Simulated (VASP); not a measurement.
# HfTeS (P1) in VASP: single point with r2SCAN

Aim: the single point of HfTeS with r2SCAN.

All numbers are computed with VASP 6.6.1; they aren't measurements. Logs are shortened: lines on timing, memory, paths and dates and some standing lists are left out, and cuts for length are marked.

## Step 1: The cell of the first run

The typed cell holds 3 atoms: a = 3.815 Å, b = 3.815 Å, c = 6.606 Å, α = 90.00°, β = 90.00°, γ = 120.00°.

## Step 2: Single point, r2SCAN

The input, POSCAR:

```
HfTeS
1.0
    3.8153820000      0.0000000000      0.0000000000
   -1.9076910000      3.3042180000      0.0000000000
    0.0000000000      0.0000000000      6.6061160000
Hf Te S
1 1 1
Direct
    0.3333333333      0.6666666667      0.0298620000
    0.0026209695      0.0000000000      0.7474250000
    0.6666666667      0.3333333333      0.2227140000
```

The input, INCAR.step1:

```
PREC     = Accurate       # precision mode
ENCUT    = 550            # plane-wave cutoff, eV
ISMEAR   = 0              # smearing method
SIGMA    = 0.01           # smearing width, eV
LREAL    = False          # projectors in reciprocal space
LASPH    = True           # aspherical terms in the spheres
NELM     = 120            # most SCF steps
NBANDS   = 18             # bands
GGA      = PE             # functional
ALGO     = Normal         # electronic algorithm
EDIFF    = 1E-5           # SCF threshold, eV
LWAVE    = True           # write WAVECAR
LCHARG   = False          # write CHGCAR
GGA_COMPAT= False
```

The input, INCAR.step2:

```
PREC     = Accurate       # precision mode
ENCUT    = 550            # plane-wave cutoff, eV
EDIFF    = 1E-6           # SCF threshold, eV
ISMEAR   = 0              # smearing method
SIGMA    = 0.01           # smearing width, eV
LREAL    = False          # projectors in reciprocal space
LASPH    = True           # aspherical terms in the spheres
NELM     = 120            # most SCF steps
ALGO     = Normal         # electronic algorithm
ISIF     = 2              # what is computed and relaxed
LWAVE    = False          # write WAVECAR
LCHARG   = False          # write CHGCAR
METAGGA  = R2SCAN         # meta-GGA
LMIXTAU  = True         
NBANDS   = 18             # bands
ISTART   = 1            
GGA_COMPAT= False
```

The input, KPOINTS:

```
regular mesh
0
Gamma
  5 5 2
```

Potentials or basis: VASP PAW PBE potentials, release 64 (Hf_pv, Te, S).

The run is started by

```sh
$ cat potpaw_PBE.64/Hf_pv/POTCAR potpaw_PBE.64/Te/POTCAR potpaw_PBE.64/S/POTCAR > POTCAR
$ cp INCAR.step1 INCAR
$ mpirun -np 1 vasp_std > vasp.out
$ cp INCAR.step2 INCAR
$ mpirun -np 1 vasp_std > vasp.out
```

OUTCAR:

```text
PREC = Accurate
   ENCUT = 550
   EDIFF = 1E-6
   ISMEAR = 0
   LREAL = False
   LASPH = True
   NELM = 120
   ISIF = 2
   METAGGA = R2SCAN
   ISTART = 1

 ion  position               nearest neighbor table
   1  0.333  0.667  0.030-   3 2.54   3 2.54   3 2.54   2 2.88   2 2.89   2 2.89
   2  0.003  0.000  0.747-   1 2.88   1 2.89   1 2.89
   3  0.667  0.333  0.223-   1 2.54   1 2.54   1 2.54

  LATTYP: Found a hexagonal cell.
 ALAT       =     3.8153820000
 C/A-ratio  =     1.7314428804

  Lattice vectors:

 A1 = (   3.8153820000,   0.0000000000,   0.0000000000)
 A2 = (  -1.9076910000,   3.3042180000,   0.0000000000)
 A3 = (   0.0000000000,   0.0000000000,   6.6061160000)

Analysis of symmetry for initial positions (statically):
=====================================================================
 Subroutine PRICEL returns:
 Original cell was already a primitive cell.

 Routine SETGRP: Setting up the symmetry group for a
 hexagonal supercell.

 Subroutine GETGRP returns: Found  1 space group operations
 (whereof  1 operations were pure point group operations)
 out of a pool of 24 trial point group operations.

The static configuration has the point symmetry C_1 .

Analysis of symmetry for dynamics (positions and initial velocities):
=====================================================================
 Subroutine PRICEL returns:
 Original cell was already a primitive cell.

 Routine SETGRP: Setting up the symmetry group for a
 hexagonal supercell.

 Subroutine GETGRP returns: Found  1 space group operations
 (whereof  1 operations were pure point group operations)
 out of a pool of 24 trial point group operations.

The dynamic configuration has the point symmetry C_1 .

 Subroutine INISYM returns: Found  1 space group operations
 (whereof  1 operations are pure point group operations),
 and found     1 'primitive' translations

----------------------------------------------------------------------------------------

                                     Primitive cell

  volume of cell :      83.2823

  direct lattice vectors                    reciprocal lattice vectors
     3.815382000  0.000000000  0.000000000     0.262096954  0.151321735  0.000000000
    -1.907691000  3.304218000  0.000000000     0.000000000  0.302643470  0.000000000
     0.000000000  0.000000000  6.606116000     0.000000000  0.000000000  0.151374877

  length of vectors
     3.815382000  3.815382228  6.606116000     0.302643488  0.302643470  0.151374877

  position of ions in fractional coordinates (direct lattice)
     0.333333333  0.666666667  0.029862000
     0.002620970  0.000000000  0.747425000
     0.666666667  0.333333333  0.222714000

  ion indices of the primitive-cell ions
   primitive index   ion index
                 1           1
                 2           2
                 3           3

----------------------------------------------------------------------------------------

 KPOINTS: regular mesh

Automatic generation of k-mesh.
 Grid dimensions read from file:
 generate k-points for:    5    5    2

 Generating k-lattice:

  Cartesian coordinates                     Fractional coordinates (reciprocal lattice)
     0.052419391  0.030264347  0.000000000     0.200000000  0.000000000  0.000000000
     0.000000000  0.060528694  0.000000000     0.000000000  0.200000000  0.000000000
     0.000000000  0.000000000  0.075687439     0.000000000  0.000000000  0.500000000

  Length of vectors
     0.060528698  0.060528694  0.075687439

  Shift w.r.t. Gamma in fractional coordinates (k-lattice)
     0.000000000  0.000000000  0.000000000

 Subroutine IBZKPT returns following result:
 ===========================================

 Found     26 irreducible k-points:

 Following reciprocal coordinates:
            Coordinates               Weight
  0.000000  0.000000  0.000000      1.000000
  0.200000 -0.000000  0.000000      2.000000
  0.000000  0.200000  0.000000      2.000000
 -0.200000  0.200000  0.000000      2.000000
  0.400000 -0.000000  0.000000      2.000000
  0.000000  0.400000  0.000000      2.000000
[... 16 lines left out ...]
 -0.400000  0.200000  0.500000      2.000000
  0.400000  0.200000  0.500000      2.000000
 [... further k-points ...]
   k-points           NKPTS =     26   k-points in BZ     NKDIM =     26   number of bands    NBANDS=     18
   number of dos      NEDOS =    301   number of ions     NIONS =      3
   total plane-waves  NPLWV =  48600
   dimension x,y,z NGX =    30 NGY =   30 NGZ =   54
   dimension x,y,z NGXF=    60 NGYF=   60 NGZF=  108
   ions per type =               1   1   1
   NGX,Y,Z   is equivalent  to a cutoff of  13.07, 13.07, 13.59 a.u.
   NGXF,Y,Z  is equivalent  to a cutoff of  26.14, 26.14, 27.18 a.u.
 SYSTEM =  unknown system
   PREC   = accura    normal or accurate (medium, high low for compatibility)
   ISTART =      1    job   : 0-new  1-cont  2-samecut
   ICHARG =      0    charge: 1-file 2-atom 10-const
   ISPIN  =      1    spin polarized calculation?
   LNONCOLLINEAR =      F non collinear calculations
   LSORBIT =      F    spin-orbit coupling
   LASPH  =      T    aspherical Exc in radial PAW
   ENCUT  =  550.0 eV  40.42 Ry    6.36 a.u.   7.30  7.30 12.63*2*pi/ulx,y,z
   NELM   =    120;   NELMIN=  2; NELMDL=  0     # of ELM steps
   EDIFF  = 0.1E-05   stopping-criterion for ELM
   LREAL  =      F    real-space projection
[... 7 lines left out ...]
   TEBEG  =    0.0;   TEEND  =   0.0 temperature during run
   PSTRESS=    0.0 pullay stress
   NELECT =      22.0000    total number of electrons
   NUPDOWN=      -1.0000    fix difference up-down
   EMIN   =  10.00;   EMAX   =-10.00  energy-range for DOS
   EFERMI =   0.00;   METHOD = LEGACY
   ISMEAR =     0;   SIGMA  =   0.01  broadening in eV -4-tet -1-fermi 0-gaus
   EFERMI_NEDOS =   21; number of points for ismear=-14 and -15
   IALGO  =     38    algorithm
   IMIX   =      4    mixing-type and parameters
     AMIX     =   0.40;   BMIX     =  1.00
     AMIX_MAG =   1.60;   BMIX_MAG =  1.00
  volume/ion in A,a.u.               =      27.76       187.34
  Fermi-wavevector in a.u.,A,eV,Ry     =   1.050424  1.985014 15.012548  1.103391
  Thomas-Fermi vector in A             =   2.185427
   LORBIT       =      0    0 simple, 1 ext, 2 COOP (PROOUT), +10 PAW based schemes
   METAGGA = R2SCAN    functional components
   LHFCALC =     F    Hartree Fock is set to
   AEXX    =    0.0000 exact exchange contribution
   IVDW    =     0    specifies the selected vdW correction
   LEPSILON=     F    determine dielectric tensor
   LRPA    =     F    only Hartree local field effects (RPA)
 non-spin polarized calculation
 Gauss-broadening in eV      SIGMA  =   0.01
  energy-cutoff  :      550.00
  volume of cell :       83.28
 maximum number of plane-waves:      2461
 NGX is ok and might be reduce to    30
   NGX = 15   NGY = 15   NGZ = 25

 number of electron      22.0000003 magnetization

 Free energy of the ion-electron system (eV)
  ---------------------------------------------------
  ext. energy  EPLUGINS =         0.00000000
  ---------------------------------------------------
  free energy    TOTEN  =       -82.67482431 eV

  energy without entropy =      -82.67482431  energy(sigma->0) =      -82.67482431

 E-fermi :   4.6783     XC(G=0):  -9.7216

 val. band max:        4.6066822565   @ k =   0.0000   0.0000   0.0000
 cond. band min:       4.7655250498   @ k =  -0.4000   0.4000   0.5000
 fundamental gap:      0.1588427933
 Fermi energy:         4.6782564092

 k-point     1 :       0.0000    0.0000    0.0000
  band No.  band energies     occupation
      1     -28.6279      2.00000
      2     -28.5805      2.00000
      3     -28.5790      2.00000
      4      -9.9536      2.00000
      5      -7.3396      2.00000
      6      -1.1375      2.00000
[... 10 lines left out ...]
     17       8.9476      0.00000
     18      10.4954      0.00000

 k-point     2 :       0.2000   -0.0000    0.0000
  band No.  band energies     occupation
      1     -28.6236      2.00000
      2     -28.6169      2.00000
      3     -28.5882      2.00000
      4      -9.6901      2.00000
      5      -7.1332      2.00000
      6      -0.6978      2.00000
[... 10 lines left out ...]
     17       9.9403      0.00000
     18      11.4568      0.00000

 k-point     3 :       0.0000    0.2000    0.0000
  band No.  band energies     occupation
      1     -28.6233      2.00000
      2     -28.6165      2.00000
      3     -28.5888      2.00000
      4      -9.6899      2.00000
      5      -7.1335      2.00000
      6      -0.6974      2.00000
[... 10 lines left out ...]
     17       9.9413      0.00000
     18      11.4563      0.00000

 k-point     4 :      -0.2000    0.2000    0.0000
  band No.  band energies     occupation
      1     -28.6232      2.00000
      2     -28.6160      2.00000
      3     -28.5895      2.00000
      4      -9.6897      2.00000
      5      -7.1338      2.00000
      6      -0.6970      2.00000
[... 375 lines left out ...]
      4      -9.3543      2.00000
      5      -6.7418      2.00000
      6      -0.7538      2.00000
[... 10 lines left out ...]
     17      10.8824      0.00000
     18      11.7057      0.00000

 k-point    23 :      -0.4000    0.2000    0.5000
  band No.  band energies     occupation
      1     -28.6617      2.00000
      2     -28.6129      2.00000
      3     -28.6075      2.00000
      4      -9.3544      2.00000
      5      -6.7416      2.00000
      6      -0.7539      2.00000
[... 10 lines left out ...]
     17      10.8840      0.00000
     18      11.6971      0.00000

 k-point    24 :       0.4000    0.2000    0.5000
  band No.  band energies     occupation
      1     -28.6819      2.00000
      2     -28.6301      2.00000
      3     -28.6027      2.00000
      4      -9.1867      2.00000
      5      -6.3066      2.00000
      6      -1.0726      2.00000
[... 10 lines left out ...]
     17      10.4147      0.00000
     18      10.8915      0.00000

 [... further k-points ...]

------------------------ aborting loop because EDIFF is reached ----------------------------------------

  FORCE on cell =-STRESS in cart. coord.  units (eV):
  Direction    XX          YY          ZZ          XY          YZ          ZX
  --------------------------------------------------------------------------------------
  -------------------------------------------------------------------------------------
  Total        0.3388316      0.3387889     -0.0959181     -0.0184649     -0.0005634      0.0743024
  in kB        6.5184078      6.5175878     -1.8452626     -0.3552256     -0.0108379      1.4294219
  external PRESSURE =       3.7302443 kB  Pullay stress =       0.0000000 kB

 VOLUME and BASIS-vectors are now :
 -----------------------------------------------------------------------------
  energy-cutoff  :      550.00
  volume of cell :       83.28
      direct lattice vectors                 reciprocal lattice vectors
     3.815382000  0.000000000  0.000000000     0.262096954  0.151321735  0.000000000
    -1.907691000  3.304218000  0.000000000     0.000000000  0.302643470  0.000000000
     0.000000000  0.000000000  6.606116000     0.000000000  0.000000000  0.151374877

 POSITION                                       TOTAL-FORCE (eV/Angst)
 -----------------------------------------------------------------------------------
     -0.00000      2.20281      0.19727        -0.002435     -0.000181     -0.075209
      0.01000      0.00000      4.93758        -0.023858      0.000250      0.081049
      1.90769      1.10141      1.47127         0.026293     -0.000070     -0.005840
 -----------------------------------------------------------------------------------
    total drift:                               -0.000017     -0.000000      0.000342

  FREE ENERGIE OF THE ION-ELECTRON SYSTEM (eV)
  ---------------------------------------------------
  free  energy   TOTEN  =       -82.6748243124 eV

  energy  without entropy=      -82.6748243124  energy(sigma->0) =      -82.67482431
```

Run time: 3.9 min. Hardware: 1 thread of Intel Xeon 8481C, shared host; peak memory 0.26 GiB.

Results:

```yaml
Free_energy: -82.6748 eV
Pressure: 0.4 GPa
Largest_force: 0.084 eV/Å
Band_gap_on_the_k_mesh: 0.16 eV (least direct gap 0.81 eV)
```

Forces on the atoms (eV/Å):
```
Hf  -0.002  0.000 -0.075
Te  -0.024  0.000  0.081
S    0.026  0.000 -0.006
```

Stress tensor (GPa, compression positive):
```
 0.65 -0.04  0.14
-0.04  0.65  0.00
 0.14  0.00 -0.18
```

Levels at points of the mesh, in eV from the valence-band top:
```csv
k point,band 7,band 8,band 9,band 10,band 11,band 12,band 13,band 14,band 15,band 16
"(0.00, 0.00, 0.00)",-4.19,-4.19,-1.36,-0.02,0.00,0.81,0.81,1.51,3.62,4.32
"(0.00, 0.00, 0.50)",-4.18,-4.18,-2.87,-0.10,-0.09,0.79,0.80,1.83,4.49,4.61
```

Caveat: the k points lie up to 0.48 Å⁻¹ apart; semilocal functionals underestimate gaps, and a narrow one can read as zero; the PAW data sets were made with another functional, which shifts forces and pressure a little; spin-orbit coupling is left out, which moves the levels of the heavy elements. A k mesh can miss the band edges.
